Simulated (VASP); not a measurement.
# TbSe (Fm-3m) in VASP: notebook, part 2 of 8

VASP 6.6.1. The steps go on from the part before.

## 10. Equation of state, LDA, collinear spin, ferromagnetic start, 24.36 Å³/atom

File INCAR:

```
SYSTEM = TbSe
ADDGRID = .False.
ALGO = Normal
EDIFF = 1E-6
ENCUT = 460
GGA = CA
ISIF = 2
ISMEAR = 0
ISPIN = 2
LASPH = .True.
LCHARG = .False.
LMAXMIX = 6
LORBIT = 11
LREAL = .False.
LWAVE = .False.
MAGMOM = 6 0
NELM = 100
PREC = Accurate
SIGMA = 0.05
```

File KPOINTS:

```
k-points
0
Gamma
  2 2 2
  0 0 0
```

File POSCAR:

```
TbSe
1.0
    0.0000000000      2.8989226405      2.8989226405
    2.8989226405      0.0000000000      2.8989226405
    2.8989226405      2.8989226405      0.0000000000
Tb Se
1 1
Direct
    0.0000000000      0.0000000000      0.0000000000
    0.5000000000      0.5000000000      0.5000000000
```

The run is started by

```console
$ cat potpaw_PBE.64/Tb/POTCAR potpaw_PBE.64/Se/POTCAR > POTCAR
$ mpirun -np 1 vasp_std > vasp.out
```

Run time: 12 s. Hardware: 1 thread of Intel Xeon 6975P-C (Granite Rapids), shared host; peak memory 0.17 GiB.

The run converged, but some of its settings lie outside the range that counts as converged, so its numbers aren't taken as properties of the crystal.

Results:

| Quantity | Value |
| --- | --- |
| Free energy | -17.6344 eV |
| Pressure | -3.3 GPa |
| Band gap on the k mesh | none (metal or under the smearing width) |
| Net moment | 5.75 μB per cell |
| Site moments | Tb +5.59; Se +0.04 μB |
| Valence electrons inside the program's atomic spheres | Tb 16.30; Se 3.98 |

Caveat: the k mesh is coarse (spacing up to 0.94 Å⁻¹), so the values aren't converged; the magnetic or orbital state may not be the lowest; the PAW data sets were made with another functional, which shifts forces and pressure a little; spin-orbit coupling is left out, which moves the levels of the heavy elements; without U or exact exchange the f levels are misplaced, which can shift volumes.

## 11. Equation of state, LDA, collinear spin, ferromagnetic start, 22.94 Å³/atom

Changes to INCAR since step 10:

```diff
@@ -4,3 +4,3 @@
 EDIFF = 1E-6
-ENCUT = 460
+ENCUT = 520
 GGA = CA
```

KPOINTS is that of step 10.

File POSCAR:

```
TbSe
1.0
    0.0000000000      2.8415030680      2.8415030680
    2.8415030680      0.0000000000      2.8415030680
    2.8415030680      2.8415030680      0.0000000000
Tb Se
1 1
Direct
    0.0000000000      0.0000000000      0.0000000000
    0.5000000000      0.5000000000      0.5000000000
```

The run is started by

```console
$ cat potpaw_PBE.64/Tb/POTCAR potpaw_PBE.64/Se/POTCAR > POTCAR
$ mpirun -np 1 vasp_std > vasp.out
```

Run time: 14 s. Hardware: 1 thread of Intel Xeon 6975P-C (Granite Rapids), shared host; peak memory 0.17 GiB.

The run converged, but some of its settings lie outside the range that counts as converged, so its numbers aren't taken as properties of the crystal.

What came out:

| Item | Value |
| --- | --- |
| Free energy | -17.6531 eV |
| Pressure | 1.7 GPa |
| Band gap on the k mesh | none (metal or under the smearing width) |
| Net moment | 5.75 μB per cell |
| Site moments | Tb +5.59; Se +0.05 μB |
| Valence electrons inside the program's atomic spheres | Tb 16.34; Se 4.02 |

Caveat: the k mesh is coarse (spacing up to 0.96 Å⁻¹), so the values aren't converged; the magnetic or orbital state may not be the lowest; the PAW data sets were made with another functional, which shifts forces and pressure a little; spin-orbit coupling is left out, which moves the levels of the heavy elements; without U or exact exchange the f levels are misplaced, which can shift volumes.

## 12. Equation of state, LDA, collinear spin, ferromagnetic start, 24.36 Å³/atom

INCAR is that of step 11.

KPOINTS is that of step 11.

File POSCAR:

```
TbSe
1.0
    0.0000000000      2.8989226405      2.8989226405
    2.8989226405      0.0000000000      2.8989226405
    2.8989226405      2.8989226405      0.0000000000
Tb Se
1 1
Direct
    0.0000000000      0.0000000000      0.0000000000
    0.5000000000      0.5000000000      0.5000000000
```

Potentials or basis: VASP PAW PBE potentials, release 64 (Tb, Se).

The run is started by

```console
$ cat potpaw_PBE.64/Tb/POTCAR potpaw_PBE.64/Se/POTCAR > POTCAR
$ mpirun -np 1 vasp_std > vasp.out
```

Wall time 11 s (1 thread of Intel Xeon 6975P-C (Granite Rapids), shared host); peak memory 0.17 GiB.

These settings aren't checked as converged: the numbers below hold their error.

Results:

| Quantity | Value |
| --- | --- |
| Free energy | -17.6356 eV |
| Pressure | -3.3 GPa |
| Band gap on the k mesh | none (metal or under the smearing width) |
| Net moment | 5.75 μB per cell |
| Site moments | Tb +5.59; Se +0.04 μB |
| Valence electrons inside the program's atomic spheres | Tb 16.30; Se 3.98 |

Caveat: the k mesh is coarse (spacing up to 0.94 Å⁻¹), so the values aren't converged; the magnetic or orbital state may not be the lowest; the PAW data sets were made with another functional, which shifts forces and pressure a little; spin-orbit coupling is left out, which moves the levels of the heavy elements; without U or exact exchange the f levels are misplaced, which can shift volumes.

## 13. Equation of state, LDA, collinear spin, ferromagnetic start, 22.94 Å³/atom

Changes to INCAR since step 12:

```diff
@@ -4,3 +4,3 @@
 EDIFF = 1E-6
-ENCUT = 520
+ENCUT = 650
 GGA = CA
```

KPOINTS is that of step 12.

File POSCAR:

```
TbSe
1.0
    0.0000000000      2.8415030680      2.8415030680
    2.8415030680      0.0000000000      2.8415030680
    2.8415030680      2.8415030680      0.0000000000
Tb Se
1 1
Direct
    0.0000000000      0.0000000000      0.0000000000
    0.5000000000      0.5000000000      0.5000000000
```

The run is started by

```console
$ cat potpaw_PBE.64/Tb/POTCAR potpaw_PBE.64/Se/POTCAR > POTCAR
$ mpirun -np 1 vasp_std > vasp.out
```

Run time: 18 s. Hardware: 1 thread of Intel Xeon 6975P-C (Granite Rapids), shared host; peak memory 0.19 GiB.

These settings aren't checked as converged: the numbers below hold their error.

Results:

```
Free energy                                           : -17.6555 eV
Pressure                                              : 1.7 GPa
Band gap on the k mesh                                : none (metal or under the smearing width)
Net moment                                            : 5.75 μB per cell
Site moments                                          : Tb +5.59; Se +0.05 μB
Valence electrons inside the program's atomic spheres : Tb 16.34; Se 4.02
```

Caveat: the k mesh is coarse (spacing up to 0.96 Å⁻¹), so the values aren't converged; the magnetic or orbital state may not be the lowest; the PAW data sets were made with another functional, which shifts forces and pressure a little; spin-orbit coupling is left out, which moves the levels of the heavy elements; without U or exact exchange the f levels are misplaced, which can shift volumes.

## 14. Equation of state, LDA, collinear spin, ferromagnetic start, 24.36 Å³/atom

INCAR is that of step 13.

KPOINTS is that of step 13.

File POSCAR:

```
TbSe
1.0
    0.0000000000      2.8989226405      2.8989226405
    2.8989226405      0.0000000000      2.8989226405
    2.8989226405      2.8989226405      0.0000000000
Tb Se
1 1
Direct
    0.0000000000      0.0000000000      0.0000000000
    0.5000000000      0.5000000000      0.5000000000
```

The run is started by

```console
$ cat potpaw_PBE.64/Tb/POTCAR potpaw_PBE.64/Se/POTCAR > POTCAR
$ mpirun -np 1 vasp_std > vasp.out
```

Wall time 15 s (1 thread of Intel Xeon 6975P-C (Granite Rapids), shared host); peak memory 0.2 GiB.

These settings aren't checked as converged: the numbers below hold their error.

Results:

```
Free energy                                           : -17.6381 eV
Pressure                                              : -3.3 GPa
Band gap on the k mesh                                : none (metal or under the smearing width)
Net moment                                            : 5.75 μB per cell
Site moments                                          : Tb +5.59; Se +0.04 μB
Valence electrons inside the program's atomic spheres : Tb 16.30; Se 3.98
```

Caveat: the k mesh is coarse (spacing up to 0.94 Å⁻¹), so the values aren't converged; the magnetic or orbital state may not be the lowest; the PAW data sets were made with another functional, which shifts forces and pressure a little; spin-orbit coupling is left out, which moves the levels of the heavy elements; without U or exact exchange the f levels are misplaced, which can shift volumes.

## 15. Equation of state, LDA, collinear spin, ferromagnetic start, 22.94 Å³/atom

Changes to INCAR since step 14:

```diff
@@ -4,3 +4,3 @@
 EDIFF = 1E-6
-ENCUT = 650
+ENCUT = 220
 GGA = CA
```

File KPOINTS:

```
k-points
0
Gamma
  4 4 4
  0 0 0
```

File POSCAR:

```
TbSe
1.0
    0.0000000000      2.8415030680      2.8415030680
    2.8415030680      0.0000000000      2.8415030680
    2.8415030680      2.8415030680      0.0000000000
Tb Se
1 1
Direct
    0.0000000000      0.0000000000      0.0000000000
    0.5000000000      0.5000000000      0.5000000000
```

Potentials or basis: VASP PAW PBE potentials, release 64 (Tb, Se).

The run is started by

```console
$ cat potpaw_PBE.64/Tb/POTCAR potpaw_PBE.64/Se/POTCAR > POTCAR
$ mpirun -np 1 vasp_std > vasp.out
```

It took 5.8 s on 1 thread of Intel Xeon 6975P-C (Granite Rapids), shared host; peak memory 0.13 GiB.

The run converged, but a check on its numbers failed (symmetry, net force, bounds or a known fault of this set-up), so they aren't taken as properties of the crystal.

Caveat: the k mesh is coarse (spacing up to 0.48 Å⁻¹), so the values aren't converged; the cutoff lies under the usual one of these potentials, so the numbers hold a large basis-set error; the magnetic or orbital state may not be the lowest; the PAW data sets were made with another functional, which shifts forces and pressure a little; spin-orbit coupling is left out, which moves the levels of the heavy elements; without U or exact exchange the f levels are misplaced, which can shift volumes.

## 16. Equation of state, LDA, collinear spin, ferromagnetic start, 24.36 Å³/atom

INCAR is that of step 15.

KPOINTS is that of step 15.

File POSCAR:

```
TbSe
1.0
    0.0000000000      2.8989226405      2.8989226405
    2.8989226405      0.0000000000      2.8989226405
    2.8989226405      2.8989226405      0.0000000000
Tb Se
1 1
Direct
    0.0000000000      0.0000000000      0.0000000000
    0.5000000000      0.5000000000      0.5000000000
```

The run is started by

```console
$ cat potpaw_PBE.64/Tb/POTCAR potpaw_PBE.64/Se/POTCAR > POTCAR
$ mpirun -np 1 vasp_std > vasp.out
```

Wall time 5.8 s (1 thread of Intel Xeon 6975P-C (Granite Rapids), shared host); peak memory 0.13 GiB.

The run converged, but a check on its numbers failed (symmetry, net force, bounds or a known fault of this set-up), so they aren't taken as properties of the crystal.

Caveat: the k mesh is coarse (spacing up to 0.47 Å⁻¹), so the values aren't converged; the cutoff lies under the usual one of these potentials, so the numbers hold a large basis-set error; the magnetic or orbital state may not be the lowest; the PAW data sets were made with another functional, which shifts forces and pressure a little; spin-orbit coupling is left out, which moves the levels of the heavy elements; without U or exact exchange the f levels are misplaced, which can shift volumes.

## 17. Equation of state, LDA, collinear spin, ferromagnetic start, 22.94 Å³/atom

Changes to INCAR since step 16:

```diff
@@ -4,3 +4,3 @@
 EDIFF = 1E-6
-ENCUT = 220
+ENCUT = 340
 GGA = CA
```

KPOINTS is that of step 16.

File POSCAR:

```
TbSe
1.0
    0.0000000000      2.8415030680      2.8415030680
    2.8415030680      0.0000000000      2.8415030680
    2.8415030680      2.8415030680      0.0000000000
Tb Se
1 1
Direct
    0.0000000000      0.0000000000      0.0000000000
    0.5000000000      0.5000000000      0.5000000000
```

The run is started by

```console
$ cat potpaw_PBE.64/Tb/POTCAR potpaw_PBE.64/Se/POTCAR > POTCAR
$ mpirun -np 1 vasp_std > vasp.out
```

Run time: 10 s. Hardware: 1 thread of Intel Xeon 6975P-C (Granite Rapids), shared host; peak memory 0.14 GiB.

These settings aren't checked as converged: the numbers below hold their error.

What came out:

| Property | Result |
| --- | --- |
| Free energy | -17.7893 eV |
| Band gap on the k mesh | none (metal or under the smearing width) |
| Net moment | 5.32 μB per cell |
| Site moments | Tb +5.43; Se -0.03 μB |
| Valence electrons inside the program's atomic spheres | Tb 16.39; Se 3.97 |

Caveat: the k mesh is coarse (spacing up to 0.48 Å⁻¹), so the values aren't converged; the cutoff is under 1.25 times the usual one of these potentials, so pressure, stress and relaxed cells hold a basis-set (Pulay) error; the magnetic or orbital state may not be the lowest; the PAW data sets were made with another functional, which shifts forces and pressure a little; spin-orbit coupling is left out, which moves the levels of the heavy elements; without U or exact exchange the f levels are misplaced, which can shift volumes.

## 18. Equation of state, LDA, collinear spin, ferromagnetic start, 24.36 Å³/atom

INCAR is that of step 17.

KPOINTS is that of step 17.

File POSCAR:

```
TbSe
1.0
    0.0000000000      2.8989226405      2.8989226405
    2.8989226405      0.0000000000      2.8989226405
    2.8989226405      2.8989226405      0.0000000000
Tb Se
1 1
Direct
    0.0000000000      0.0000000000      0.0000000000
    0.5000000000      0.5000000000      0.5000000000
```

Potentials or basis: VASP PAW PBE potentials, release 64 (Tb, Se).

The run is started by

```console
$ cat potpaw_PBE.64/Tb/POTCAR potpaw_PBE.64/Se/POTCAR > POTCAR
$ mpirun -np 1 vasp_std > vasp.out
```

It took 14 s on 1 thread of Intel Xeon 6975P-C (Granite Rapids), shared host; peak memory 0.16 GiB.

The run converged, but some of its settings lie outside the range that counts as converged, so its numbers aren't taken as properties of the crystal.

What came out:

```
Free energy                                           : -17.7496 eV
Band gap on the k mesh                                : none (metal or under the smearing width)
Net moment                                            : 5.29 μB per cell
Site moments                                          : Tb +5.41; Se -0.03 μB
Valence electrons inside the program's atomic spheres : Tb 16.36; Se 3.93
```

Caveat: the k mesh is coarse (spacing up to 0.47 Å⁻¹), so the values aren't converged; the cutoff is under 1.25 times the usual one of these potentials, so pressure, stress and relaxed cells hold a basis-set (Pulay) error; the magnetic or orbital state may not be the lowest; the PAW data sets were made with another functional, which shifts forces and pressure a little; spin-orbit coupling is left out, which moves the levels of the heavy elements; without U or exact exchange the f levels are misplaced, which can shift volumes.

## 19. Equation of state, LDA, collinear spin, ferromagnetic start, 22.94 Å³/atom

Changes to INCAR since step 18:

```diff
@@ -4,3 +4,3 @@
 EDIFF = 1E-6
-ENCUT = 340
+ENCUT = 220
 GGA = CA
```

File KPOINTS:

```
k-points
0
Gamma
  5 5 5
  0 0 0
```

File POSCAR:

```
TbSe
1.0
    0.0000000000      2.8415030680      2.8415030680
    2.8415030680      0.0000000000      2.8415030680
    2.8415030680      2.8415030680      0.0000000000
Tb Se
1 1
Direct
    0.0000000000      0.0000000000      0.0000000000
    0.5000000000      0.5000000000      0.5000000000
```

The run is started by

```console
$ cat potpaw_PBE.64/Tb/POTCAR potpaw_PBE.64/Se/POTCAR > POTCAR
$ mpirun -np 1 vasp_std > vasp.out
```

Run time: 6.1 s. Hardware: 1 thread of Intel Xeon 6975P-C (Granite Rapids), shared host; peak memory 0.13 GiB.

The run converged, but a check on its numbers failed (symmetry, net force, bounds or a known fault of this set-up), so they aren't taken as properties of the crystal.

Caveat: the k mesh is coarse (spacing up to 0.38 Å⁻¹), so the values aren't converged; the cutoff lies under the usual one of these potentials, so the numbers hold a large basis-set error; the magnetic or orbital state may not be the lowest; the PAW data sets were made with another functional, which shifts forces and pressure a little; spin-orbit coupling is left out, which moves the levels of the heavy elements; without U or exact exchange the f levels are misplaced, which can shift volumes.

## 20. Equation of state, LDA, collinear spin, ferromagnetic start, 24.36 Å³/atom

INCAR is that of step 19.

KPOINTS is that of step 19.

File POSCAR:

```
TbSe
1.0
    0.0000000000      2.8989226405      2.8989226405
    2.8989226405      0.0000000000      2.8989226405
    2.8989226405      2.8989226405      0.0000000000
Tb Se
1 1
Direct
    0.0000000000      0.0000000000      0.0000000000
    0.5000000000      0.5000000000      0.5000000000
```

The run is started by

```console
$ cat potpaw_PBE.64/Tb/POTCAR potpaw_PBE.64/Se/POTCAR > POTCAR
$ mpirun -np 1 vasp_std > vasp.out
```

It took 6.7 s on 1 thread of Intel Xeon 6975P-C (Granite Rapids), shared host; peak memory 0.13 GiB.

The run converged, but a check on its numbers failed (symmetry, net force, bounds or a known fault of this set-up), so they aren't taken as properties of the crystal.

Caveat: the k mesh is coarse (spacing up to 0.38 Å⁻¹), so the values aren't converged; the cutoff lies under the usual one of these potentials, so the numbers hold a large basis-set error; the magnetic or orbital state may not be the lowest; the PAW data sets were made with another functional, which shifts forces and pressure a little; spin-orbit coupling is left out, which moves the levels of the heavy elements; without U or exact exchange the f levels are misplaced, which can shift volumes.

## 21. Equation of state, LDA, collinear spin, ferromagnetic start, 24.36 Å³/atom

Changes to INCAR since step 20:

```diff
@@ -4,3 +4,3 @@
 EDIFF = 1E-6
-ENCUT = 220
+ENCUT = 400
 GGA = CA
```

File KPOINTS:

```
k-points
0
Gamma
  4 4 4
  0 0 0
```

POSCAR is that of step 20.

Potentials or basis: VASP PAW PBE potentials, release 64 (Tb, Se).

The run is started by

```console
$ cat potpaw_PBE.64/Tb/POTCAR potpaw_PBE.64/Se/POTCAR > POTCAR
$ mpirun -np 1 vasp_std > vasp.out
```

Run time: 13 s. Hardware: 1 thread of Intel Xeon 6975P-C (Granite Rapids), shared host; peak memory 0.16 GiB.

These settings aren't checked as converged: the numbers below hold their error.

What came out:

- Free energy: -17.7721 eV
- Pressure: -4.9 GPa
- Band gap on the k mesh: none (metal or under the smearing width)
- Net moment: 5.31 μB per cell
- Site moments: Tb +5.41; Se -0.03 μB
- Valence electrons inside the program's atomic spheres: Tb 16.36; Se 3.94

Caveat: the k mesh is coarse (spacing up to 0.47 Å⁻¹), so the values aren't converged; the cutoff is under 1.25 times the usual one of these potentials, so pressure, stress and relaxed cells hold a basis-set (Pulay) error; the magnetic or orbital state may not be the lowest; the PAW data sets were made with another functional, which shifts forces and pressure a little; spin-orbit coupling is left out, which moves the levels of the heavy elements; without U or exact exchange the f levels are misplaced, which can shift volumes.

## 22. Equation of state, LDA, collinear spin, ferromagnetic start, 22.94 Å³/atom

Changes to INCAR since step 21:

```diff
@@ -4,3 +4,3 @@
 EDIFF = 1E-6
-ENCUT = 400
+ENCUT = 460
 GGA = CA
```

KPOINTS is that of step 21.

File POSCAR:

```
TbSe
1.0
    0.0000000000      2.8415030680      2.8415030680
    2.8415030680      0.0000000000      2.8415030680
    2.8415030680      2.8415030680      0.0000000000
Tb Se
1 1
Direct
    0.0000000000      0.0000000000      0.0000000000
    0.5000000000      0.5000000000      0.5000000000
```

The run is started by

```console
$ cat potpaw_PBE.64/Tb/POTCAR potpaw_PBE.64/Se/POTCAR > POTCAR
$ mpirun -np 1 vasp_std > vasp.out
```

Run time: 20 s. Hardware: 1 thread of Intel Xeon 6975P-C (Granite Rapids), shared host; peak memory 0.16 GiB.

The run converged, but some of its settings lie outside the range that counts as converged, so its numbers aren't taken as properties of the crystal.

What came out:

| Quantity | Value |
| --- | --- |
| Free energy | -17.8256 eV |
| Pressure | -0.4 GPa |
| Band gap on the k mesh | none (metal or under the smearing width) |
| Net moment | 5.34 μB per cell |
| Site moments | Tb +5.43; Se -0.03 μB |
| Valence electrons inside the program's atomic spheres | Tb 16.40; Se 3.97 |

Caveat: the k mesh is coarse (spacing up to 0.48 Å⁻¹), so the values aren't converged; the magnetic or orbital state may not be the lowest; the PAW data sets were made with another functional, which shifts forces and pressure a little; spin-orbit coupling is left out, which moves the levels of the heavy elements; without U or exact exchange the f levels are misplaced, which can shift volumes.

(Part 2 of 8 ends here.)
